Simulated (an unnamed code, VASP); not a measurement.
# Li16O7 (V_O) in two plane-wave programs

Aim: how closely do two programs agree when they are given the same cell, functional and k mesh? The cell is taken from a series of runs on this material, whose earlier steps may have relaxed, scaled, displaced or heated it; both programs get it as it stands.

Main program and level: unnamed code; plane waves, with VASP 6.6.1 beside it; PBE0.

**1. The structure**

The cell holds 23 atoms: 16 Li and 7 O. Cell: a = 6.477 Å, b = 6.477 Å, c = 6.477 Å, α = 60.0°, β = 60.0°, γ = 60.0°. It derives from Li2O (Li2O (Fm-3m)). Nearest the centre at fractional (0.500, 0.500, 0.500): Li14 at 2.10 Å, Li1 at 2.10 Å, Li5 at 2.11 Å, Li8 at 2.11 Å, Li9 at 2.11 Å, Li12 at 2.11 Å, Li16 at 2.12 Å, Li3 at 2.12 Å.

Structure file:

```xyz
23
Lattice="0.0000 4.5800 4.5800 4.5800 0.0000 4.5800 4.5800 4.5800 0.0000" Properties=species:S:1:pos:R:3 pbc="T T T"
Li    3.3692    3.3688    3.3596
Li    1.1384    1.1371    1.1282
Li    5.8081    5.8104    3.3595
Li    3.4593    3.4618    1.1282
Li    5.8080    3.3687    5.8000
Li    3.4591    1.1371    3.4514
Li    8.0411    5.7190    5.7083
Li    5.8096    3.3700    3.3599
Li    3.3693    5.8102    5.8000
Li    1.1382    3.4619    3.4514
Li    5.7161    8.0401    5.7085
Li    3.3680    5.8089    3.3596
Li    5.7163    5.7189    8.0311
Li    3.3676    3.3700    5.7998
Li    8.0412    8.0401    8.0311
Li    5.8095    5.8090    5.7997
O     4.5887    0.0095    4.5799
O     6.8788    2.2995    4.5799
O     2.2987    0.0099    2.2898
O     4.5892    2.2994    2.2900
O     4.5882    2.2996    6.8696
O     6.8787    4.5892    6.8697
O     2.2986    2.2996    4.5797
```

**2. VASP: single point, PBE0**

With cell and atoms fixed, the geometry can't cause a difference; cores, projectors, grids and the points listed under the comparison can.

Lines of VASP's logs that name or quote its potential files are left out.

The run reads the wave functions of an earlier VASP run, which isn't shown here.

File INCAR:

```
SYSTEM = Li16O7
PREC = Accurate
ENCUT = 650
EDIFF = 1E-06
NELM = 100
ISMEAR = -1
SIGMA = 0.01
LREAL = Auto
ALGO = Normal
LHFCALC = .TRUE.
AEXX = 0.25
GGA = PE
LASPH = .TRUE.
NBANDS = 68
PRECFOCK = Fast
LORBIT = 11
LWAVE = .FALSE.
LCHARG = .FALSE.
ISIF = 2
```

File POSCAR:

```
Li16O7
1.0
    0.0000000000      4.5799670881      4.5799670881
    4.5799670881      0.0000000000      4.5799670881
    4.5799670881      4.5799670881      0.0000000000
Li O
16 7
Direct
    0.3667185669      0.3668167286      0.3688287383
    0.1230240611      0.1232996017      0.1252562202
    0.3670047012      0.3665099600      0.9016437749
    0.1234399444      0.1228896701      0.6324257770
    0.3668913891      0.8994906896      0.3686483403
    0.1232970620      0.6302876258      0.1249758526
    0.3696687774      0.8766958794      0.8790247143
    0.1004807578      0.6331344180      0.6353426675
    0.8996637333      0.3667180150      0.3689441283
    0.6304766951      0.1231074437      0.1254061937
    0.8769186331      0.3694875092      0.8785785127
    0.6332536239      0.1002934040      0.6350806402
    0.8770495736      0.8764726315      0.3716338671
    0.6334240455      0.6329076524      0.1023880019
    0.8766400860      0.8768898072      0.8788432128
    0.6331059991      0.6332157488      0.6352389859
    0.0000644645      0.9999119897      0.0020003159
    0.0000624573      0.9999137054      0.5020181072
    0.0001196632      0.4998503577      0.0020496310
    0.0000244031      0.4999733711      0.5020397216
    0.5001027016      0.9998148507      0.0019865984
    0.5000247776      0.9999101315      0.5019915437
    0.5000736157      0.4998593214      0.0020273912
```

File KPOINTS:

```
Automatic mesh
0
Gamma
1 1 1
0 0 0
```

PAW data sets: Li_sv and O (PBE family, release 64).

Run with:

```sh
$ export OMP_NUM_THREADS=3
$ mpirun -np 1 vasp_gam
```

Numbers of over 12 decimals in the logs are rounded to 6 here.

Log:

```text
[banner, memory and clock lines left out]
running    1 mpi-ranks, on    1 nodes
 distrk:  each k-point on    1 cores,    1 groups
 distr:  one band on    1 cores,    1 groups
 Offloading initialized ...    1 GPUs detected
 POSCAR found type information on POSCAR LiO
 POSCAR found :  2 types and      23 ions
 LDA part: xc-table for (Slater+PW92), standard interpolation
 found WAVECAR, reading the header
 POSCAR, INCAR and KPOINTS ok, starting setup
 FFT: planning ... GRIDC
 FFT: planning ... GRID_SOFT
 FFT: planning ... GRID
 reading WAVECAR
 the WAVECAR file was read successfully
 initial charge from wavefunction
 entering main loop
       N       E                     dE             d eps       ncg     rms          rms(c)
DAV:   1    -0.127238221222E+03   -0.12724E+03   -0.19528E+00   168   0.790E+00    0.804E-01
DAV:   2    -0.127265509686E+03   -0.27288E-01   -0.16906E-01   192   0.125E+00    0.495E-01
DAV:   3    -0.127261305781E+03    0.42039E-02   -0.58437E-03   200   0.333E-01    0.312E-01
DAV:   4    -0.127259622638E+03    0.16831E-02   -0.11775E-03   192   0.118E-01    0.203E-01
DAV:   5    -0.127259056034E+03    0.56660E-03   -0.31513E-04   200   0.823E-02    0.117E-01
DAV:   6    -0.127258876855E+03    0.17918E-03   -0.11819E-04   184   0.541E-02    0.642E-02
DAV:   7    -0.127258826563E+03    0.50292E-04   -0.35936E-05   192   0.311E-02    0.363E-02
DAV:   8    -0.127258812704E+03    0.13859E-04   -0.11444E-05   200   0.162E-02    0.217E-02
DAV:   9    -0.127258809749E+03    0.29551E-05   -0.38724E-06   160   0.929E-03    0.132E-02
DAV:  10    -0.127258809589E+03    0.15976E-06   -0.11804E-06   104   0.579E-03
   1 F= -.12725881E+03 E0= -.12725881E+03  d E =0.000000E+00
```

OUTCAR, selected parts (step 2):

```text
ion  position               nearest neighbor table
   1  0.367  0.367  0.369-  20 1.94  23 1.94  22 1.94  10 2.23   4 2.24   6 2.24  12 2.44  14 2.44
                             8 2.44
   2  0.123  0.123  0.125-  17 1.95  19 1.99  18 1.99  21 1.99   9 2.23   3 2.24   5 2.24  11 2.26
                            13 2.26   7 2.26
   3  0.367  0.367  0.902-  21 1.94  23 1.94  19 1.94   6 2.23   2 2.24  10 2.24  12 2.44  16 2.44
                             8 2.44
   4  0.123  0.123  0.632-  17 1.95  22 1.99  18 1.99  20 1.99   5 2.24   1 2.24   9 2.24  11 2.26
                            15 2.26   7 2.26
   5  0.367  0.899  0.369-  21 1.94  18 1.94  22 1.94   4 2.24  10 2.24   2 2.24   8 2.44  16 2.44
                            14 2.44
   6  0.123  0.630  0.125-  17 1.95  19 1.99  23 1.99  20 1.99   3 2.23   9 2.24   1 2.24   7 2.26
                            15 2.26  13 2.26
   7  0.370  0.877  0.879-  17 1.95  21 1.99  23 1.99  22 1.99  14 2.23  12 2.24  16 2.24   6 2.26
                             4 2.26   2 2.26
   8  0.100  0.633  0.635-  19 1.94  18 1.94  20 1.94  13 2.23  11 2.24  15 2.24   5 2.44   3 2.44
                             1 2.44
   9  0.900  0.367  0.369-  20 1.94  18 1.94  19 1.94   2 2.23   6 2.24   4 2.24  16 2.44  14 2.44
                            12 2.44
  10  0.630  0.123  0.125-  17 1.95  22 1.99  23 1.99  21 1.99   1 2.23   5 2.24   3 2.24  15 2.26
                            13 2.26  11 2.26
  11  0.877  0.369  0.879-  17 1.95  20 1.99  23 1.99  19 1.99  16 2.23   8 2.24  14 2.24   4 2.26
                             2 2.26  10 2.26
  12  0.633  0.100  0.635-  22 1.94  18 1.94  21 1.94  15 2.23   7 2.24  13 2.24   3 2.44   1 2.44
                             9 2.44
  13  0.877  0.876  0.372-  17 1.95  20 1.99  18 1.99  22 1.99   8 2.23  16 2.24  12 2.24  10 2.26
                             2 2.26   6 2.26
  14  0.633  0.633  0.102-  19 1.94  23 1.94  21 1.94   7 2.23  15 2.24  11 2.24   9 2.44   1 2.44
                             5 2.44
  15  0.877  0.877  0.879-  17 1.95  21 1.99  18 1.99  19 1.99  12 2.23  14 2.24   8 2.24  10 2.26
                             6 2.26   4 2.26
  16  0.633  0.633  0.635-  22 1.94  23 1.94  20 1.94  11 2.23  13 2.24   7 2.24   9 2.44   5 2.44
                             3 2.44
  17  0.000  1.000  0.002-   4 1.95  11 1.95  10 1.95   2 1.95  15 1.95   7 1.95   6 1.95  13 1.95

  LATTYP: Found a face centered cubic cell.
 ALAT       =     9.1599341762

 Subroutine GETGRP returns: Found  1 space group operations
 (whereof  1 operations were pure point group operations)

The static configuration has the point symmetry C_1 .

 Found      1 irreducible k-points:

   k-points           NKPTS =      1   k-points in BZ     NKDIM =      1   number of bands    NBANDS=     68

   dimension x,y,z NGX =    54 NGY =   54 NGZ =   54
   dimension x,y,z NGXF=   108 NGYF=  108 NGZF=  108

   ENCUT  =  650.0 eV  47.77 Ry    6.91 a.u.  13.46 13.46 13.46*2*pi/ulx,y,z

   NELECT =      90.0000    total number of electrons

 k-points in reciprocal lattice and weights: Automatic mesh
   0.00000000  0.00000000  0.00000000       1.000

  exchange ACFDT corr.  =         0.00000000  see jH, gK, PRB 81, 115126

 average (electrostatic) potential at core
       1 -54.4778       2 -54.9024       3 -54.4780       4 -54.9022       5 -54.4775
       6 -54.9025       7 -54.9022       8 -54.4778       9 -54.4780      10 -54.9026
      11 -54.9025      12 -54.4778      13 -54.9020      14 -54.4778      15 -54.9026
      16 -54.4776      17 -64.3162      18 -64.4506      19 -64.4509      20 -64.4505
      21 -64.4507      22 -64.4505      23 -64.4508

 E-fermi :   2.5563

 k-point     1 :       0.0000    0.0000    0.0000
  band No.  band energies     occupation
    ...
     41      -0.9782      2.00000
     42      -0.7116      2.00000
     43      -0.7115      2.00000
     44      -0.7114      2.00000
     45       2.1411      2.00000
     46       6.8726      0.00000
     47       7.2469      0.00000
     48       7.2470      0.00000
     49       9.6934      0.00000
     50       9.7535      0.00000
    ...

  Total        2.6360089      2.6369086      2.6243228     -0.0079806     -0.0071370     -0.0031227
  in kB       21.9806429     21.9881452     21.8831973     -0.0665470     -0.0595125     -0.0260392
  external PRESSURE =      21.9506618 kB  Pullay stress =       0.0000000 kB

  energy-cutoff  :      650.00
  volume of cell :      192.14
      direct lattice vectors                 reciprocal lattice vectors
     0.000000000  4.579967088  4.579967088    -0.109171090  0.109171090  0.109171090
     4.579967088  0.000000000  4.579967088     0.109171090 -0.109171090  0.109171090
     4.579967088  4.579967088  0.000000000     0.109171090  0.109171090 -0.109171090

 POSITION                                       TOTAL-FORCE (eV/Angst)
 -----------------------------------------------------------------------------------
      3.36923      3.36878      3.35957         0.029419      0.028874      0.032315
      1.13838      1.13712      1.12815        -0.008678     -0.007374     -0.005535
      5.80810      5.81037      3.35947        -0.028545     -0.032242      0.027102
      3.45932      3.46184      1.12818         0.006792      0.007346     -0.002652
      5.80804      3.36875      5.79999        -0.030979      0.027211     -0.028980
      3.45908      1.13708      3.45139         0.007637     -0.002798      0.007353
      8.04114      5.71898      5.70831         0.006374     -0.005154     -0.008075
      5.80958      3.37005      3.35993        -0.032846      0.026779      0.028852
      3.36931      5.81018      5.79999         0.027177     -0.031298     -0.028597
      1.13818      3.46192      3.45139        -0.004799      0.006465      0.007456
      5.71610      8.04012      5.70850        -0.001782      0.005893     -0.006280
      3.36799      5.80893      3.35962         0.026306     -0.030796      0.028511
      5.71629      5.71893      8.03107        -0.007887     -0.008438      0.005892
      3.36763      3.36999      5.79976         0.030490      0.029097     -0.033215
      8.04120      8.04006      8.03111         0.007259      0.008146      0.002061
      5.80948      5.80898      5.79971        -0.030472     -0.028331     -0.027047
      4.58873      0.00946      4.57986         0.000739      0.001664     -0.000396
      6.87880      2.29951      4.57986         0.000432      0.000738      0.000040
      2.29869      0.00994      2.28985         0.000591      0.000045     -0.000051
      4.58919      2.29944      2.28997        -0.000349      0.001407     -0.000612
      4.58822      2.29955      6.86957         0.001259      0.001052      0.000815
      6.87866      4.58920      6.86965         0.001089      0.000911      0.000705
      2.29862      2.29961      4.57966         0.000774      0.000801      0.000337
 -----------------------------------------------------------------------------------
    total drift:                                0.002566      0.002990     -0.002822

  FREE ENERGIE OF THE ION-ELECTRON SYSTEM (eV)
  ---------------------------------------------------
  free  energy   TOTEN  =      -127.2588095894 eV

  energy  without entropy=     -127.2588095894  energy(sigma->0) =     -127.25880959

 total charge
# of ion       s       p       d       tot
------------------------------------------
    1        2.038   0.101   0.000   2.139
    2        2.032   0.095   0.000   2.127
    3        2.038   0.101   0.000   2.139
    4        2.032   0.095   0.000   2.127
    5        2.038   0.101   0.000   2.139
    6        2.032   0.095   0.000   2.127
    7        2.032   0.095   0.000   2.127
    8        2.038   0.101   0.000   2.139
    9        2.038   0.101   0.000   2.139
   10        2.032   0.095   0.000   2.127
   11        2.032   0.095   0.000   2.127
   12        2.038   0.101   0.000   2.139
   13        2.032   0.095   0.000   2.127
   14        2.038   0.101   0.000   2.139
   15        2.032   0.095   0.000   2.127
   16        2.038   0.101   0.000   2.139
   17        1.535   3.583   0.000   5.118
   18        1.532   3.561   0.000   5.093
   19        1.532   3.561   0.000   5.093
   20        1.532   3.561   0.000   5.093
   21        1.532   3.561   0.000   5.093
   22        1.532   3.561   0.000   5.093
   23        1.532   3.561   0.000   5.093
--------------------------------------------------
tot         43.289  26.515   0.000  69.804
```

The k-mesh is coarse for unscreened exact exchange, which converges slowly with it.

(Part 1 of 2 ends here.)

[Lines on the potential files, build, host, timing and source positions are cut from VASP's logs without a mark.]

[Logs are printed without paths, hosts, clocks, repeated set-up lines and the standing remarks that a program may print on its own settings, such as how far it seeks lower states.]

[Hosts, paths, dates, database ids (printed as entryN), source tags and the programs' standing remarks are cut or masked in the printed files.]

[VASP runs that did not converge can be left out without a line of their own.]
